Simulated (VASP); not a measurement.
# CaAg2Ge2 (I4/mmm) in VASP: single point with r2SCAN

Aim: the single point of CaAg2Ge2 with r2SCAN.

Program: VASP 6.6.1. These are calculated values, not measurements. Logs are shortened: lines on timing, memory, paths and dates and some standing lists are left out, and cuts for length are marked.

## 1. The cell of the first run

It takes space group I4/mmm (No. 139, tetragonal). The conventional cell has a = 4.449 Å, b = 4.449 Å, c = 11.244 Å, α = 90.00°, β = 90.00°, γ = 90.00°. Ca (site symmetry 4/mmm) has 10 Ge at 3.38 to 4.39 Å and 8 Ag at 3.58 Å and 4 Ca at 4.45 Å within 4.5 Å. Within 3.6 Å of Ag (site symmetry -4m2) lie 4 Ge at 2.73 Å and 4 Ag at 3.15 Å and 4 Ca at 3.58 Å. Ge (site symmetry 4mm) has 1 Ge at 2.47 Å and 4 Ag at 2.73 Å and 4 Ca at 3.38 Å within 3.4 Å.

## 2. Single point, r2SCAN (equal strain along all axes, cell held: +3.0 %, then relaxed in part)

The input, POSCAR:

```
CaAg2Ge2
1.0
    4.4489230147      0.0000000000      0.0000000000
    0.0000000000      4.4489230147      0.0000000000
    0.0000000000      0.0000000000     11.2438754188
Ca Ag Ge
2 4 4
Direct
    0.0000000000      0.0000000000      0.0000000000
    0.5000000000      0.5000000000      0.5000000000
    0.0000000000      0.5000000000      0.2500000000
    0.5000000000      0.0000000000      0.2500000000
    0.5000000000      0.0000000000      0.7500000000
    0.0000000000      0.5000000000      0.7500000000
    0.0000000000      0.0000000000      0.3902758958
    0.5000000000      0.5000000000      0.1097241042
    0.5000000000      0.5000000000      0.8902758958
    0.0000000000      0.0000000000      0.6097241042
```

The input, INCAR.step1:

```
  PREC = Accurate
  ENCUT = 520
  ISMEAR = 0
  SIGMA = 0.1
  LREAL = False
  LASPH = True
  NELM = 80
  NBANDS = 71
  GGA = PE
  ALGO = Normal
  EDIFF = 1E-4
  LWAVE = True
  LCHARG = False
  KPAR = 4
```

The input, INCAR.step2:

```
  PREC = Accurate
  ENCUT = 520
  EDIFF = 1E-6
  ISMEAR = 0
  SIGMA = 0.1
  LREAL = False
  LASPH = True
  NELM = 80
  ALGO = Normal
  ISIF = 2
  LWAVE = False
  LCHARG = False
  METAGGA = R2SCAN
  LMIXTAU = True
  NBANDS = 71
  ISTART = 1
  KPAR = 4
```

The input, KPOINTS:

```
regular mesh
0
Gamma
  8 8 4
```

Potentials or basis: VASP PAW PBE potentials, release 64 (Ca_sv, Ag, Ge_d).

The run is started by

```console
cat potpaw_PBE.64/Ca_sv/POTCAR potpaw_PBE.64/Ag/POTCAR potpaw_PBE.64/Ge_d/POTCAR > POTCAR
cp INCAR.step1 INCAR
mpirun -np 4 vasp_std > vasp.out
cp INCAR.step2 INCAR
mpirun -np 4 vasp_std > vasp.out
```

OUTCAR:

```text
PREC = Accurate
   ENCUT = 520
   EDIFF = 1E-6
   ISMEAR = 0
   LREAL = False
   LASPH = True
   NELM = 80
   ISIF = 2
   METAGGA = R2SCAN
   ISTART = 1

 ion  position               nearest neighbor table
   1  0.000  0.000  0.000-
   2  0.500  0.500  0.500-
   3  0.000  0.500  0.250-   7 2.73   8 2.73   7 2.73   8 2.73   4 3.15   4 3.15   4 3.15   4 3.15

   4  0.500  0.000  0.250-   7 2.73   8 2.73   8 2.73   7 2.73   3 3.15   3 3.15   3 3.15   3 3.15

   5  0.500  0.000  0.750-   9 2.73  10 2.73   9 2.73  10 2.73   6 3.15   6 3.15   6 3.15   6 3.15

   6  0.000  0.500  0.750-   9 2.73  10 2.73  10 2.73   9 2.73   5 3.15   5 3.15   5 3.15   5 3.15

   7  0.000  0.000  0.390-  10 2.47   4 2.73   3 2.73   3 2.73   4 2.73
   8  0.500  0.500  0.110-   9 2.47   4 2.73   3 2.73   4 2.73   3 2.73
   9  0.500  0.500  0.890-   8 2.47   6 2.73   5 2.73   5 2.73   6 2.73
  10  0.000  0.000  0.610-   7 2.47   6 2.73   5 2.73   6 2.73   5 2.73

  LATTYP: Found a simple tetragonal cell.
 ALAT       =     4.4489230147
 C/A-ratio  =     2.5273252384

  Lattice vectors:

 A1 = (   4.4489230147,   0.0000000000,   0.0000000000)
 A2 = (   0.0000000000,   4.4489230147,   0.0000000000)
 A3 = (   0.0000000000,   0.0000000000,  11.2438754188)

Analysis of symmetry for initial positions (statically):
=====================================================================
 Subroutine PRICEL returns following result:

  LATTYP: Found a body centered tetragonal cell.
 ALAT       =     4.4489230147
 C/A-ratio  =     2.5273252384

  Lattice vectors:

 A1 = (  -2.2244615074,   2.2244615074,   5.6219377094)
 A2 = (   2.2244615073,  -2.2244615074,   5.6219377094)
 A3 = (   2.2244615074,   2.2244615074,  -5.6219377094)

   2 primitive cells build up your supercell.

 Routine SETGRP: Setting up the symmetry group for a
 simple tetragonal supercell.

 Subroutine GETGRP returns: Found 16 space group operations
 (whereof 16 operations were pure point group operations)
 out of a pool of 16 trial point group operations.

The static configuration has the point symmetry D_4h.

Analysis of symmetry for dynamics (positions and initial velocities):
=====================================================================
 Subroutine PRICEL returns following result:

[... 124 lines left out ...]
   NELM   =     80;   NELMIN=  2; NELMDL=  0     # of ELM steps
   EDIFF  = 0.1E-05   stopping-criterion for ELM
   LREAL  =      F    real-space projection
   EDIFFG = 0.1E-04   stopping-criterion for IOM
   NSW    =      0    number of steps for IOM
   IBRION =     -1    ionic relax: 0-MD 1-quasi-New 2-CG
   NFREE  =      0    steps in history (QN), initial steepest desc. (CG)
   ISIF   =      2    stress and relaxation
   ISYM   =      2    0-nonsym 1-usesym 2-fastsym
   POTIM  = 0.5000    time-step for ionic-motion
   TEBEG  =    0.0;   TEEND  =   0.0 temperature during run
   PSTRESS=    0.0 pullay stress
   NELECT =     120.0000    total number of electrons
   NUPDOWN=      -1.0000    fix difference up-down
   EMIN   =  10.00;   EMAX   =-10.00  energy-range for DOS
   EFERMI =   0.00;   METHOD = LEGACY
   ISMEAR =     0;   SIGMA  =   0.10  broadening in eV -4-tet -1-fermi 0-gaus
   EFERMI_NEDOS =   21; number of points for ismear=-14 and -15
   IALGO  =     38    algorithm
   IMIX   =      4    mixing-type and parameters
     AMIX     =   0.40;   BMIX     =  1.00
     AMIX_MAG =   1.60;   BMIX_MAG =  1.00
  volume/ion in A,a.u.               =      22.25       150.18
  Fermi-wavevector in a.u.,A,eV,Ry     =   1.332478  2.518018 24.157104  1.775497
  Thomas-Fermi vector in A             =   2.461410
   LORBIT       =      0    0 simple, 1 ext, 2 COOP (PROOUT), +10 PAW based schemes
   METAGGA = R2SCAN    functional components
   LHFCALC =     F    Hartree Fock is set to
   AEXX    =    0.0000 exact exchange contribution
   IVDW    =     0    specifies the selected vdW correction
   LEPSILON=     F    determine dielectric tensor
   LRPA    =     F    only Hartree local field effects (RPA)
 non-spin polarized calculation
 Gauss-broadening in eV      SIGMA  =   0.10
  energy-cutoff  :      520.00
  volume of cell :      222.55
 maximum number of plane-waves:      6016
 NGX is ok and might be reduce to    36
   NGX = 17   NGY = 17   NGZ = 41

 number of electron     120.0000043 magnetization

 Free energy of the ion-electron system (eV)
  ---------------------------------------------------
  ext. energy  EPLUGINS =         0.00000000
  ---------------------------------------------------
  free energy    TOTEN  =      -157.89109839 eV

  energy without entropy =     -157.86952636  energy(sigma->0) =     -157.88031237

 E-fermi :   5.2661     XC(G=0): -11.1151

 val. band max:        5.2501884972   @ k =   0.1250   0.1250   0.2500
 cond. band min:       5.2745779483   @ k =   0.3750   0.1250   0.2500
 fundamental gap:      0.0243894510
 Fermi energy:         5.2661207159

 k-point     1 :       0.0000    0.0000    0.0000
  band No.  band energies     occupation
      1     -38.0205      2.00000
      2     -38.0205      2.00000
      3     -19.7863      2.00000
      4     -19.7860      2.00000
      5     -19.7013      2.00000
      6     -19.7013      2.00000
[... 1765 lines left out ...]
     70       9.2209      0.00000
     71       9.5028      0.00000

 [... further k-points ...]
[... 5 lines left out ...]
  --------------------------------------------------------------------------------------
  -------------------------------------------------------------------------------------
  Total       -6.9604093     -6.9604093     -8.1490760      0.0000000      0.0000000      0.0000000
  in kB      -50.1094403    -50.1094403    -58.6669007      0.0000000      0.0000000      0.0000000
  external PRESSURE =     -52.9619271 kB  Pullay stress =       0.0000000 kB

 VOLUME and BASIS-vectors are now :
 -----------------------------------------------------------------------------
  energy-cutoff  :      520.00
  volume of cell :      222.55
      direct lattice vectors                 reciprocal lattice vectors
     4.448923015  0.000000000  0.000000000     0.224773501  0.000000000  0.000000000
     0.000000000  4.448923015  0.000000000     0.000000000  0.224773501  0.000000000
     0.000000000  0.000000000 11.243875419     0.000000000  0.000000000  0.088937307

 POSITION                                       TOTAL-FORCE (eV/Angst)
 -----------------------------------------------------------------------------------
      0.00000      0.00000      0.00000        -0.000000     -0.000000     -0.000000
      2.22446      2.22446      5.62194        -0.000000     -0.000000     -0.000000
      0.00000      2.22446      2.81097        -0.000000     -0.000000     -0.000000
      2.22446      0.00000      2.81097         0.000000     -0.000000     -0.000000
      2.22446      0.00000      8.43291        -0.000000     -0.000000     -0.000000
      0.00000      2.22446      8.43291         0.000000     -0.000000     -0.000000
      0.00000      0.00000      4.38821         0.000000      0.000000     -0.043405
      2.22446      2.22446      1.23372        -0.000000      0.000000      0.043405
      2.22446      2.22446     10.01015         0.000000     -0.000000     -0.043405
      0.00000      0.00000      6.85566        -0.000000      0.000000      0.043405
 -----------------------------------------------------------------------------------
    total drift:                                0.000000     -0.000000      0.000000

  FREE ENERGIE OF THE ION-ELECTRON SYSTEM (eV)
  ---------------------------------------------------
  free  energy   TOTEN  =      -157.8910983869 eV

  energy  without entropy=     -157.8695263572  energy(sigma->0) =     -157.88031237
```

OUTCAR.step1:

```text
PREC = Accurate
   ENCUT = 520
   ISMEAR = 0
   LREAL = False
   LASPH = True
[... 2045 lines left out ...]
      0.00000      0.00000      4.38821         0.000000      0.000000     -0.154897
      2.22446      2.22446      1.23372         0.000000     -0.000000      0.154897
      2.22446      2.22446     10.01015        -0.000000     -0.000000     -0.154897
      0.00000      0.00000      6.85566        -0.000000      0.000000      0.154897
 -----------------------------------------------------------------------------------
    total drift:                                0.000000     -0.000000      0.000000

  FREE ENERGIE OF THE ION-ELECTRON SYSTEM (eV)
  ---------------------------------------------------
  free  energy   TOTEN  =       -35.7116140403 eV

  energy  without entropy=      -35.6920378689  energy(sigma->0) =      -35.70182595
```

OSZICAR.step1:

```text
N       E                     dE             d eps       ncg     rms          rms(c)
DAV:   1     0.163344341845E+04    0.16334E+04   -0.53791E+04  8618   0.353E+03
DAV:   2     0.271436438996E+03   -0.13620E+04   -0.13102E+04  6406   0.115E+03
DAV:   3    -0.883220893637E+01   -0.28027E+03   -0.27129E+03  6610   0.260E+02
DAV:   4    -0.370408604278E+02   -0.28209E+02   -0.27814E+02  8710   0.913E+01
DAV:   5    -0.383966360144E+02   -0.13558E+01   -0.13498E+01  9972   0.174E+01    0.123E+01
DAV:   6    -0.358057192619E+02    0.25909E+01   -0.18383E+01  8912   0.210E+01    0.105E+01
DAV:   7    -0.357671139298E+02    0.38605E-01   -0.20656E+00  7302   0.607E+00    0.537E+00
DAV:   8    -0.357209222571E+02    0.46192E-01   -0.31586E-01  8205   0.386E+00    0.107E+00
DAV:   9    -0.357112504892E+02    0.96718E-02   -0.62994E-02  8302   0.139E+00    0.216E-01
DAV:  10    -0.357114432628E+02   -0.19277E-03   -0.79690E-03  9198   0.452E-01    0.136E-01
DAV:  11    -0.357116932439E+02   -0.24998E-03   -0.10501E-03  6406   0.160E-01    0.520E-02
DAV:  12    -0.357116140403E+02    0.79204E-04   -0.30627E-04  5751   0.121E-01
   1 F= -.35711614E+02 E0= -.35701826E+02  d E =-.195762E-01
```

Run time: 13 min. Hardware: 4 MPI ranks of Intel Xeon Platinum 8259CL at 2.50GHz (Skylake/Cascade Lake), shared host; peak memory 0.76 GiB.

Results:

```yaml
Free_energy: -157.8911 eV
Pressure: -5.3 GPa
Largest_force: 0.043 eV/Å
Band_gap_on_the_k_mesh: zero (bands 60 and 61 overlap by 2.76 eV)
```

Forces on the atoms (eV/Å):
```
Ca   0.000  0.000  0.000
Ca   0.000  0.000  0.000
Ag   0.000  0.000  0.000
Ag   0.000  0.000  0.000
Ag   0.000  0.000  0.000
Ag   0.000  0.000  0.000
Ge   0.000  0.000 -0.043
Ge   0.000  0.000  0.043
Ge   0.000  0.000 -0.043
Ge   0.000  0.000  0.043
```

Levels at points of the mesh, in eV from the Fermi level:
```csv
k point,band 57,band 58,band 59,band 60,band 61,band 62,band 63,band 64
"(0.00, 0.00, 0.00)",-0.46,-0.34,0.46,0.46,1.25,1.30,1.37,2.08
"(0.50, 0.00, 0.00)",-1.27,-1.27,-0.53,-0.53,1.85,1.85,2.86,2.86
"(0.50, 0.50, 0.00)",-2.51,-2.51,-1.94,-1.94,-0.86,-0.86,1.87,1.87
"(0.00, 0.00, 0.50)",-1.06,-1.06,1.33,1.33,1.50,1.50,1.50,1.50
"(0.50, 0.00, 0.50)",-0.54,-0.54,0.23,0.23,1.48,1.48,1.97,1.97
"(0.50, 0.50, 0.50)",-2.39,-2.39,-1.43,-1.43,-1.43,-1.43,1.21,1.21
```

Caveat: the cell differs from its parent crystal (equal strain along all axes, cell held: +3.0 %, then relaxed in part); the cell stands under tension; the PAW data sets were made with another functional, which shifts forces and pressure a little.

The gap in the log of VASP goes by the Fermi energy; the results here count the filled bands.